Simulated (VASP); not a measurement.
# TbTl (Pm-3m) in VASP: relaxation of cell and atoms with PBEsol

Aim: the relaxation of cell and atoms of TbTl with PBEsol.

All numbers are computed with VASP 6.6.1; they aren't measurements. Logs are shortened: lines on timing, memory, paths and dates and some standing lists are left out, and cuts for length are marked.

### 1 The cell of the first run

The structure is cubic, space group Pm-3m (No. 221). The conventional cell has a = 3.809 Å, b = 3.809 Å, c = 3.809 Å, α = 90.00°, β = 90.00°, γ = 90.00°. Tb (site symmetry m-3m) has 8 Tl at 3.30 Å and 6 Tb at 3.81 Å within 4.3 Å. Tl (site symmetry m-3m) has 8 Tb at 3.30 Å and 6 Tl at 3.81 Å within 4.3 Å.

### 2 Relaxation of cell and atoms, PBEsol, collinear spin, ferromagnetic start

Contents of INCAR:

```
  PREC = Accurate
  ENCUT = 600
  EDIFF = 1E-7
  ISMEAR = -1
  SIGMA = 0.005
  LREAL = False
  LASPH = True
  NELM = 150
  ALGO = Normal
  ISIF = 3
  LWAVE = False
  LCHARG = False
  ISPIN = 2
  MAGMOM = 6 0
  LORBIT = 11
  LMAXMIX = 6
  GGA = PS
  IBRION = 2
  NSW = 100
  EDIFFG = -0.005
```

Contents of KPOINTS:

```
Automatic mesh
0
Gamma
  9 9 9
```

Contents of POSCAR:

```
TbTl
1.0
    3.8094793584      0.0000000000      0.0000000000
    0.0000000000      3.8094793584      0.0000000000
    0.0000000000      0.0000000000      3.8094793584
Tb Tl
1 1
Direct
    0.0000000000      0.0000000000      0.0000000000
    0.5000000000      0.5000000000      0.5000000000
```

Potentials or basis: VASP PAW PBE potentials, release 64 (Tb, Tl_d).

Run with:

```sh
$ cat potpaw_PBE.64/Tb/POTCAR potpaw_PBE.64/Tl_d/POTCAR > POTCAR
$ mpirun -np 1 vasp_std > vasp.out
```

OUTCAR:

```text
PREC = Accurate
   ENCUT = 600
   EDIFF = 1E-7
   ISMEAR = -1
   LREAL = False
   LASPH = True
   NELM = 150
   ISIF = 3
   ISPIN = 2
   LORBIT = 11
   GGA = PS
   IBRION = 2
   NSW = 100
   EDIFFG = -0.005

 ion  position               nearest neighbor table
   1  0.000  0.000  0.000-   2 3.30   2 3.30   2 3.30   2 3.30   2 3.30   2 3.30   2 3.30   2 3.30

   2  0.500  0.500  0.500-   1 3.30   1 3.30   1 3.30   1 3.30   1 3.30   1 3.30   1 3.30   1 3.30

  LATTYP: Found a simple cubic cell.
 ALAT       =     3.8094793584

  Lattice vectors:

 A1 = (   3.8094793584,   0.0000000000,   0.0000000000)
 A2 = (   0.0000000000,   3.8094793584,   0.0000000000)
 A3 = (   0.0000000000,   0.0000000000,   3.8094793584)

Analysis of symmetry for initial positions (statically):
=====================================================================
 Subroutine PRICEL returns:
 Original cell was already a primitive cell.

 Routine SETGRP: Setting up the symmetry group for a
 simple cubic supercell.

 Subroutine GETGRP returns: Found 48 space group operations
 (whereof 48 operations were pure point group operations)
 out of a pool of 48 trial point group operations.

The static configuration has the point symmetry O_h .

Analysis of symmetry for dynamics (positions and initial velocities):
=====================================================================
 Subroutine PRICEL returns:
 Original cell was already a primitive cell.

 Routine SETGRP: Setting up the symmetry group for a
 simple cubic supercell.

 Subroutine GETGRP returns: Found 48 space group operations
 (whereof 48 operations were pure point group operations)
 out of a pool of 48 trial point group operations.

The dynamic configuration has the point symmetry O_h .

Analysis of structural, dynamic, and magnetic symmetry:
=====================================================================
 Subroutine PRICEL returns:
 Original cell was already a primitive cell.

 Routine SETGRP: Setting up the symmetry group for a
 simple cubic supercell.

 Subroutine GETGRP returns: Found 48 space group operations
 (whereof 48 operations were pure point group operations)
 out of a pool of 48 trial point group operations.

The overall configuration has the point symmetry O_h .
[... 108 lines left out ...]
   TEBEG  =    0.0;   TEEND  =   0.0 temperature during run
   PSTRESS=    0.0 pullay stress
   NELECT =      32.0000    total number of electrons
   NUPDOWN=      -1.0000    fix difference up-down
   EMIN   =  10.00;   EMAX   =-10.00  energy-range for DOS
   EFERMI =   0.00;   METHOD = LEGACY
   ISMEAR =    -1;   SIGMA  =   0.01  broadening in eV -4-tet -1-fermi 0-gaus
   EFERMI_NEDOS =   21; number of points for ismear=-14 and -15
   IALGO  =     38    algorithm
   IMIX   =      4    mixing-type and parameters
     AMIX     =   0.40;   BMIX     =  1.00
     AMIX_MAG =   1.60;   BMIX_MAG =  1.00
  volume/ion in A,a.u.               =      27.64       186.54
  Fermi-wavevector in a.u.,A,eV,Ry     =   1.364350  2.578248 25.326586  1.861452
  Thomas-Fermi vector in A             =   2.490674
   LORBIT       =     11    0 simple, 1 ext, 2 COOP (PROOUT), +10 PAW based schemes
   GGA     = PS    functional components
   LHFCALC =     F    Hartree Fock is set to
   AEXX    =    0.0000 exact exchange contribution
   IVDW    =     0    specifies the selected vdW correction
   LEPSILON=     F    determine dielectric tensor
   LRPA    =     F    only Hartree local field effects (RPA)
 conjugate gradient relaxation of ions
 spin polarized calculation
  energy-cutoff  :      600.00
  volume of cell :       55.28
 maximum number of plane-waves:      1865
   NGX = 15   NGY = 15   NGZ = 15

--------------------------------------- Ionic step        1  -------------------------------------------

 number of electron      31.9999999 magnetization       6.0024540

 Free energy of the ion-electron system (eV)
  ---------------------------------------------------
  ext. energy  EPLUGINS =         0.00000000
  ---------------------------------------------------
  free energy    TOTEN  =       -13.35731465 eV

  energy without entropy =      -13.35555755  energy(sigma->0) =      -13.35643610

------------------------ aborting loop because EDIFF is reached ----------------------------------------

  FORCE on cell =-STRESS in cart. coord.  units (eV):
  Direction    XX          YY          ZZ          XY          YZ          ZX
  --------------------------------------------------------------------------------------
  -------------------------------------------------------------------------------------
  Total       -0.6717854     -0.6717854     -0.6717854      0.0000000      0.0000000     -0.0000000
  in kB      -19.4690276    -19.4690276    -19.4690276      0.0000000      0.0000000     -0.0000000
  external PRESSURE =     -19.4690276 kB  Pullay stress =       0.0000000 kB
[... 59 lines left out ...]
--------------------------------------- Ionic step        3  -------------------------------------------

 number of electron      31.9999997 magnetization       6.0441440

 Free energy of the ion-electron system (eV)
  ---------------------------------------------------
  ext. energy  EPLUGINS =         0.00000000
  ---------------------------------------------------
  free energy    TOTEN  =       -13.37177894 eV

  energy without entropy =      -13.37025601  energy(sigma->0) =      -13.37101747

 E-fermi :   5.6535     XC(G=0): -10.9484

 val. band max:        5.6526840561   @ k =   0.2222   0.1111   0.1111
 cond. band min:       5.6593071912   @ k =   0.4444   0.0000   0.0000
 fundamental gap:      0.0066231351
 Fermi energy:         5.6534523229

 spin component 1

 k-point     1 :       0.0000    0.0000    0.0000
  band No.  band energies     occupation
      1     -40.6670      1.00000
      2     -17.2124      1.00000
      3     -17.2124      1.00000
      4     -17.2124      1.00000
      5      -5.9727      1.00000
      6      -5.9727      1.00000
[... 613 lines left out ...]
     22       8.3490      0.00000
     23       9.6661      0.00000

 [... further k-points ...]

 spin component 2

 k-point     1 :       0.0000    0.0000    0.0000
  band No.  band energies     occupation
      1     -38.0709      1.00000
      2     -15.3006      1.00000
      3     -15.3006      1.00000
      4     -15.3006      1.00000
      5      -5.9732      1.00000
      6      -5.9732      1.00000
[... 644 lines left out ...]
  FREE ENERGIE OF THE ION-ELECTRON SYSTEM (eV)
  ---------------------------------------------------
  free  energy   TOTEN  =       -13.3717789364 eV

  energy  without entropy=      -13.3702560090  energy(sigma->0) =      -13.37101747

 reached required accuracy - stopping structural energy minimisation

 total charge

# of ion       s       p       d       f       tot
--------------------------------------------------
    1        2.044   5.617   0.490   8.141  16.291
    2        1.073   0.702   9.597   0.000  11.372
--------------------------------------------------
tot          3.117   6.319  10.087   8.141  27.663

 magnetization (x)

# of ion       s       p       d       f       tot
--------------------------------------------------
    1       -0.001  -0.047   0.144   5.656   5.751
    2       -0.011  -0.023   0.007   0.000  -0.026
--------------------------------------------------
tot         -0.012  -0.070   0.151   5.656   5.725
```

OSZICAR:

```text
N       E                     dE             d eps       ncg     rms          rms(c)
DAV:   1     0.207483752268E+03    0.20748E+03   -0.14854E+04  4458   0.737E+03
DAV:   2     0.127963561030E+02   -0.19469E+03   -0.16973E+03  4681   0.529E+02
DAV:   3    -0.102847699973E+02   -0.23081E+02   -0.22107E+02  4768   0.133E+02
DAV:   4    -0.122685129191E+02   -0.19837E+01   -0.19723E+01  6049   0.256E+01
[... 89 lines left out ...]
DAV:  16    -0.133717805663E+02    0.60622E-05   -0.11198E-05  5812   0.511E-02    0.872E-02
DAV:  17    -0.133717784359E+02    0.21304E-05   -0.61621E-06  4820   0.469E-02    0.663E-02
DAV:  18    -0.133717792414E+02   -0.80549E-06   -0.35217E-06  5643   0.388E-02    0.248E-02
DAV:  19    -0.133717789243E+02    0.31708E-06   -0.13886E-06  4284   0.171E-02    0.243E-02
DAV:  20    -0.133717789364E+02   -0.12104E-07   -0.49167E-07  3290   0.137E-02
   3 F= -.13371779E+02 E0= -.13371017E+02  d E =-.144643E-01  mag=     6.0445
```

It took 7.1 min on 1 thread of Intel Xeon 6975P-C (Granite Rapids), shared host; peak memory 0.29 GiB.

What came out:

* Free energy: -13.3718 eV
* Relaxed volume: 26.53 Å³/atom
* Relaxed cell: a = 3.758 Å, b = 3.758 Å, c = 3.758 Å, α = 90.00°, β = 90.00°, γ = 90.00°
* Space group after relaxing (to 0.1 Å): Pm-3m (No. 221)
* Energy gained by relaxing: 7.2 meV/atom
* Ionic steps: 3
* Pressure after relaxing: 0.0 GPa
* Net moment: 6.04 μB per cell
* Site moments: Tb +5.75; Tl -0.03 μB
* Valence electrons inside the program's atomic spheres: Tb 16.29; Tl 11.37

The path:
| step | energy change (eV) | largest force (eV/Å) | pressure (GPa) | volume (Å³) |
| --- | --- | --- | --- | --- |
| 1 | 0.0000 | 0.0000 | -1.95 | 55.28 |
| 2 | -0.0138 | 0.0000 | 0.49 | 52.64 |
| 3 | -0.0145 | 0.0000 | 0.01 | 53.07 |

Final structure:
```
CELL_PARAMETERS angstrom
3.75788 0.00000 0.00000
0.00000 3.75788 0.00000
0.00000 0.00000 3.75788
ATOMIC_POSITIONS crystal
Tb 0.00000 0.00000 0.00000
Tl 0.50000 0.50000 0.50000
```

Caveat: the magnetic or orbital state may not be the lowest; the PAW data sets were made with another functional, which shifts forces and pressure a little; spin-orbit coupling is left out, which moves the levels of the heavy elements; semilocal functionals describe open f shells poorly, which spoils levels, moments and volumes. The state reached can hang on the start; a lower one may exist.
